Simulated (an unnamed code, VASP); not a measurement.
# Mo in two plane-wave programs, part 2 of 2

One calculation is typed for both programs; each brings its own data sets. How far apart do they land? Of the first pair: The structure shown is the start of the unnamed-code relaxation below; VASP solves that cell, so the two are compared at the walk's first step.

VASP 6.6.1 and the unnamed code.

So far. Step 4 (Differences): The forces differ by 7.2 meV/Å r.m.s., which is 1.1 % of the r.m.s. force of 0.658 eV/Å (both taken over all components). Where the cell holds vacuum, a pressure given here is an average over it and none of the material. Step 5 (unnamed code: relaxation, PBEsol): This is the run of step 2 again, met here at its other cell.

### 6. VASP: single point, PBEsol, relaxed atoms in a fixed cell, pair 2

Level of this step: PBEsol; plane waves and PAW (Mo_sv) (VASP).

The same cell, functional, mesh and smearing now go to VASP, with its own data sets.

Input file INCAR:

```
SYSTEM = Mo
PREC = Accurate
ENCUT = 400
EDIFF = 1E-06
NELM = 120
ISMEAR = -1
SIGMA = 0.05
LREAL = .FALSE.
ALGO = Normal
GGA = PS
NBANDS = 69
LASPH = .TRUE.
LORBIT = 11
LWAVE = .FALSE.
LCHARG = .FALSE.
ISIF = 2
GGA_COMPAT = .FALSE.
KPAR = 2
```

Input file POSCAR:

```
Mo
1.0
    3.1468300000      0.0000000000      0.0000000000
    0.0000000000      3.1468300000      0.0000000000
    0.0000000000      0.0000000000     24.0139050000
Mo
8
Direct
    0.0000000000      0.0000000000      0.7195606870
    0.5000000000      0.5000000000      0.6636079357
    0.0000000000      0.0000000000      0.5957726934
    0.5000000000      0.5000000000      0.5327604990
    0.0000000000      0.0000000000      0.4672395010
    0.5000000000      0.5000000000      0.4042273066
    0.0000000000      0.0000000000      0.3363920643
    0.5000000000      0.5000000000      0.2804393130
```

Input file KPOINTS:

```
Automatic mesh
0
Gamma
10 10 1
0 0 0
```

Potentials, in the order of the species: Mo_sv (PBE family, release 64).

Run with:

```bash
mpirun -np 2 vasp_std
```

Numbers of over 12 decimals in the logs are rounded to 6 here.

What it wrote:

```text
[banner, memory and clock lines left out]
running    2 mpi-ranks, on    1 nodes
[...]
[... a notice as in an earlier step ...]

 LDA part: xc-table for (Slater+PW92), standard interpolation
 POSCAR, INCAR and KPOINTS ok, starting setup
[...]
entering main loop
       N       E                     dE             d eps       ncg     rms          rms(c)
DAV:   1     0.116159671563E+04    0.11616E+04   -0.65432E+04  3626   0.129E+03
DAV:   2    -0.536707882636E+02   -0.12153E+04   -0.11768E+04  3256   0.453E+02
DAV:   3    -0.962351271261E+02   -0.42564E+02   -0.40574E+02  3871   0.746E+01
DAV:   4    -0.976002216947E+02   -0.13651E+01   -0.13376E+01  3772   0.105E+01
[...]
DAV:  26    -0.898754073545E+02   -0.85399E-05   -0.60313E-07  2031   0.316E-03    0.190E-03
DAV:  27    -0.898754102224E+02   -0.28679E-05   -0.48313E-07  2031   0.240E-03    0.105E-03
DAV:  28    -0.898754104909E+02   -0.26848E-06   -0.12839E-07  1892   0.112E-03
   1 F= -.89875410E+02 E0= -.89840325E+02  d E =-.701702E-01
```

Parts of OUTCAR (step 6):

```text
  Total       -4.9042161     -4.9042161      0.0505821      0.0000000     -0.0000000      0.0000000
  in kB      -33.0423423    -33.0423423      0.3407991      0.0000000     -0.0000000      0.0000000
  external PRESSURE =     -21.9146285 kB  Pullay stress =       0.0000000 kB

 POSITION                                       TOTAL-FORCE (eV/Angst)
 -----------------------------------------------------------------------------------
      0.00000      0.00000     17.27946         0.000000      0.000000      0.037775
      1.57342      1.57342     15.93582         0.000000      0.000000      0.003453
      0.00000      0.00000     14.30683        -0.000000      0.000000     -0.010264
      1.57342      1.57342     12.79366        -0.000000      0.000000      0.264266
      0.00000      0.00000     11.22024         0.000000      0.000000     -0.264266
      1.57342      1.57342      9.70708        -0.000000     -0.000000      0.010264
      0.00000      0.00000      8.07809        -0.000000      0.000000     -0.003453
      1.57342      1.57342      6.73444        -0.000000      0.000000     -0.037775
 -----------------------------------------------------------------------------------
    total drift:                                0.000000     -0.000000      0.000000

  FREE ENERGIE OF THE ION-ELECTRON SYSTEM (eV)
  ---------------------------------------------------
  free  energy   TOTEN  =       -89.8754104909 eV

  energy  without entropy=      -89.8052402847  energy(sigma->0) =      -89.84032539

[... 2 parts as in an earlier step ...]

[... 1 further part left out ...]
[key lines of the parts left out:]
E-fermi :   4.6451
```

### 7. Differences

Forces (eV/Å; atoms numbered as in POSCAR):

```tsv
atom	unnamed code x, y, z	VASP x, y, z
Mo1	0.000, 0.000, -0.002	0.000, 0.000, 0.038
Mo2	0.000, 0.000, 0.011	0.000, 0.000, 0.003
Mo3	0.000, 0.000, -0.018	0.000, 0.000, -0.010
Mo4	0.000, 0.000, 0.268	0.000, 0.000, 0.264
Mo5	0.000, 0.000, -0.268	0.000, 0.000, -0.264
Mo6	0.000, 0.000, 0.018	0.000, 0.000, 0.010
Mo7	0.000, 0.000, -0.011	0.000, 0.000, -0.003
Mo8	0.000, 0.000, 0.002	0.000, 0.000, -0.038
```

The forces differ by 12 meV/Å r.m.s., which is 15.3 % of the r.m.s. force of 0.077 eV/Å (both taken over all components). Where the cell holds vacuum, a pressure given here is an average over it and none of the material.

### 8. VASP: single point, PBEsol, pair 3

A single point takes one fixed geometry, so differences don't come from the geometry; what else differs is listed under the comparison.

INCAR is that of step 6.

POSCAR is that of step 6.

Input file KPOINTS:

```
Automatic mesh
0
Gamma
12 12 1
0 0 0
```

Run with:

```bash
mpirun -np 2 vasp_std
```

What it wrote:

```text
[... set-up lines as in an earlier step ...]
 entering main loop
       N       E                     dE             d eps       ncg     rms          rms(c)
DAV:   1     0.116440598420E+04    0.11644E+04   -0.65503E+04  4816   0.129E+03
DAV:   2    -0.537044095376E+02   -0.12181E+04   -0.11790E+04  4339   0.454E+02
DAV:   3    -0.963699832384E+02   -0.42666E+02   -0.40803E+02  5174   0.749E+01
DAV:   4    -0.976102188244E+02   -0.12402E+01   -0.12152E+01  5000   0.102E+01
[...]
DAV:  25    -0.898813942641E+02   -0.21339E-04   -0.33879E-06  3451   0.639E-03    0.394E-03
DAV:  26    -0.898814025842E+02   -0.83200E-05   -0.10041E-06  2744   0.360E-03    0.151E-03
DAV:  27    -0.898814034303E+02   -0.84617E-06   -0.26161E-07  2592   0.178E-03
   1 F= -.89881403E+02 E0= -.89852647E+02  d E =-.575125E-01
```

Hardware: 2 MPI ranks of AMD EPYC 9R45 (Zen 5), shared host.

Parts of OUTCAR (step 8):

```text
  Total       -5.1425808     -5.1425808      0.4442369      0.0000000      0.0000000      0.0000000
  in kB      -34.6483338    -34.6483338      2.9930627      0.0000000      0.0000000      0.0000000
  external PRESSURE =     -22.1012016 kB  Pullay stress =       0.0000000 kB

 POSITION                                       TOTAL-FORCE (eV/Angst)
 -----------------------------------------------------------------------------------
      0.00000      0.00000     17.27946        -0.000000      0.000000      0.107425
      1.57342      1.57342     15.93582         0.000000      0.000000     -0.020015
      0.00000      0.00000     14.30683         0.000000     -0.000000     -0.065758
      1.57342      1.57342     12.79366         0.000000      0.000000      0.325015
      0.00000      0.00000     11.22024         0.000000     -0.000000     -0.325015
      1.57342      1.57342      9.70708         0.000000      0.000000      0.065758
      0.00000      0.00000      8.07809         0.000000      0.000000      0.020015
      1.57342      1.57342      6.73444         0.000000      0.000000     -0.107425
 -----------------------------------------------------------------------------------
    total drift:                                0.000000     -0.000000      0.000000

  FREE ENERGIE OF THE ION-ELECTRON SYSTEM (eV)
  ---------------------------------------------------
  free  energy   TOTEN  =       -89.8814034303 eV

  energy  without entropy=      -89.8238909678  energy(sigma->0) =      -89.85264720

[... 1 part as in an earlier step ...]

[... 2 further parts left out ...]
[key lines of the parts left out:]
E-fermi :   4.6693
```

### 9. The unnamed code: single point, PBEsol, pair 3

The same cell, functional, mesh and smearing now go to the unnamed code, which takes its cutoff from its data sets.

The cell is taken from a series of runs on this material, whose earlier steps may have relaxed, scaled, displaced or heated it; both programs get it as it stands.

Input file input.yaml:

```yaml
crystal:
  lattice:
    - [3.14683, 0.0, 0.0]
    - [0.0, 3.14683, 0.0]
    - [0.0, 0.0, 24.013905]
  atoms:
    - { symbol: Mo, position: [1.0, 1.0, 0.719560687] }
    - { symbol: Mo, position: [0.5, 0.5, 0.6636079357] }
    - { symbol: Mo, position: [1.0, 1.0, 0.5957726934] }
    - { symbol: Mo, position: [0.5, 0.5, 0.532760499] }
    - { symbol: Mo, position: [1.0, 1.0, 0.467239501] }
    - { symbol: Mo, position: [0.5, 0.5, 0.4042273066] }
    - { symbol: Mo, position: [1.0, 1.0, 0.3363920643] }
    - { symbol: Mo, position: [0.5, 0.5, 0.280439313] }
kpoints:
  mp_grid: { grid: [12, 12, 1] }
scf:
  occupations: { method: fermi_dirac, width: 0.05 }
  n_extra_bands: 9
hamiltonian:
  xc: pbesol
  pseudopotentials: { kind: paw, paw: { folder: soft_1 }, xc_functional: pbe }
output:
  forces: true
  write_potential: true
  volumetric_format: []
  dos:
    projected: true
    de: 0.05
    e_range: [-30, 12]
    method: { smearing: { sigma: 0.15, scheme: gaussian } }
  eigenstates:
    kpoints:
      - [0.5, 0.5, 0.0]
      - [0.475, 0.475, 0.0]
      - [0.45, 0.45, 0.0]
      - [0.425, 0.425, 0.0]
      - [0.4, 0.4, 0.0]
      - [0.375, 0.375, 0.0]
      - [0.35, 0.35, 0.0]
      - [0.325, 0.325, 0.0]
      - [0.3, 0.3, 0.0]
      - [0.275, 0.275, 0.0]
      - [0.25, 0.25, 0.0]
      - [0.225, 0.225, 0.0]
      - [0.2, 0.2, 0.0]
      - [0.175, 0.175, 0.0]
      - [0.15, 0.15, 0.0]
      - [0.125, 0.125, 0.0]
      - [0.1, 0.1, 0.0]
      - [0.075, 0.075, 0.0]
      - [0.05, 0.05, 0.0]
      - [0.025, 0.025, 0.0]
      - [0.0, 0.0, 0.0]
      - [0.03571429, 0.0, 0.0]
      - [0.07142857, 0.0, 0.0]
      - [0.10714286, 0.0, 0.0]
      - [0.14285714, 0.0, 0.0]
      - [0.17857143, 0.0, 0.0]
      - [0.21428571, 0.0, 0.0]
      - [0.25, 0.0, 0.0]
      - [0.28571429, 0.0, 0.0]
      - [0.32142857, 0.0, 0.0]
      - [0.35714286, 0.0, 0.0]
      - [0.39285714, 0.0, 0.0]
      - [0.42857143, 0.0, 0.0]
      - [0.46428571, 0.0, 0.0]
      - [0.5, 0.0, 0.0]
      - [0.5, 0.03571429, 0.0]
      - [0.5, 0.07142857, 0.0]
      - [0.5, 0.10714286, 0.0]
      - [0.5, 0.14285714, 0.0]
      - [0.5, 0.17857143, 0.0]
      - [0.5, 0.21428571, 0.0]
      - [0.5, 0.25, 0.0]
      - [0.5, 0.28571429, 0.0]
      - [0.5, 0.32142857, 0.0]
      - [0.5, 0.35714286, 0.0]
      - [0.5, 0.39285714, 0.0]
      - [0.5, 0.42857143, 0.0]
      - [0.5, 0.46428571, 0.0]
    e_range: [-8.0, 4.0]
    unfold:
      supercell_matrix: [[1, 0, 0], [0, 1, 0], [0, 0, 1]]
      layers:
        axis: 3
        edges: [0.113869, 0.37031, 0.410129, 0.589871, 0.62969, 0.886131]
```

Run with:

```bash
dft run input.yaml --threads 4 --pin off --max-ram 14336MiB --backend cpu --events-out ev --progress --plain --runs-dir out
```

What it wrote:

```text
[...]
Crystal: 8 atoms, lattice volume = 237.799 Å³
Basis set: ecut = 420 eV, 4697 PW (Γ), exchange–correlation on 48×48×324 points (8 copies of the dense FFT grid, shifted against one another)
Bands: 65, of which v1, the nominal top of the filled ones, is band 56 counted from 1 (55 counted from 0)
Symmetry: 16 space group operations
[...]
k-points: 28 of 144
[...]
--- Band table (eV; the first three rows and the last of 28) ---
  k-point 0: bands = [... 52 lower, 8.2631, 8.6113, 8.7077, 8.7077, 9.0836, 9.1070, 9.1145, 9.2767, ... 5 higher]
  k-point 1: bands = [... 52 lower, 8.4953, 8.6352, 8.7070, 8.8622, 8.9852, 9.0548, 9.2232, 9.3271, ... 5 higher]
  k-point 2: bands = [... 52 lower, 8.4156, 8.5665, 8.5828, 8.9761, 9.1279, 9.3798, 9.6006, 9.7307, ... 5 higher]
  k-point 27: bands = [... 52 lower, 9.4761, 9.4761, 10.5622, 10.5622, 11.0059, 11.0059, 11.3018, 11.3018, ... 5 higher]
[key lines of the parts left out:]
SCF converged after 10 iterations
Free energy (F): -39175.643482 eV
Fermi energy:    9.128859 eV
```

Elapsed: 36 s, on 4 threads of Intel Xeon at 2.50GHz (Skylake/Cascade Lake), shared host; peak memory 0.95 GiB.

### 10. Side by side

Forces (eV/Å; atoms numbered as in POSCAR):

```tsv
atom	unnamed code x, y, z	VASP x, y, z
Mo1	0.000, 0.000, 0.066	0.000, 0.000, 0.107
Mo2	0.000, 0.000, -0.011	0.000, 0.000, -0.020
Mo3	0.000, 0.000, -0.072	0.000, 0.000, -0.066
Mo4	0.000, 0.000, 0.328	0.000, 0.000, 0.325
Mo5	0.000, 0.000, -0.328	0.000, 0.000, -0.325
Mo6	0.000, 0.000, 0.072	0.000, 0.000, 0.066
Mo7	0.000, 0.000, 0.011	0.000, 0.000, 0.020
Mo8	0.000, 0.000, -0.066	0.000, 0.000, -0.107
```

The forces differ by 12 meV/Å r.m.s., which is 12.4 % of the r.m.s. force of 0.101 eV/Å (both taken over all components). Where the cell holds vacuum, a pressure given here is an average over it and none of the material.

### 11. Summary of results

```yaml
r_m_s_force_difference_single_point_pbesol_start_cell_pair_1: 1.1 % of the r.m.s. force
r_m_s_force_difference_single_point_pbesol_relaxed_atoms_in_a_fixed_cell_pair_2: 12 meV/Å
r_m_s_force_difference_single_point_pbesol_pair_3: 12 meV/Å
```

**Reading.** The r.m.s. force difference is 12 meV/Å (single point, PBEsol, pair 3), at about the 12 meV/Å picked in this series as the mark of a large difference. What causes the difference of the single point, PBEsol, pair 3 pair stays open here. Pairs 2 and 3 hold one cell, so they aren't independent. Such differences can come from data sets, numerical settings and the points named under the comparisons, not from the functional's error against experiment.

[Lines on the potential files, build, host, timing and source positions are cut from VASP's logs without a mark.]

[Logs are printed without paths, hosts, clocks, repeated set-up lines and the standing remarks that a program may print on its own settings, such as how far it seeks lower states.]

[Hosts, paths, dates, database ids (printed as entryN), source tags and the programs' standing remarks are cut or masked in the printed files.]

[VASP runs that did not converge can be left out without a line of their own.]
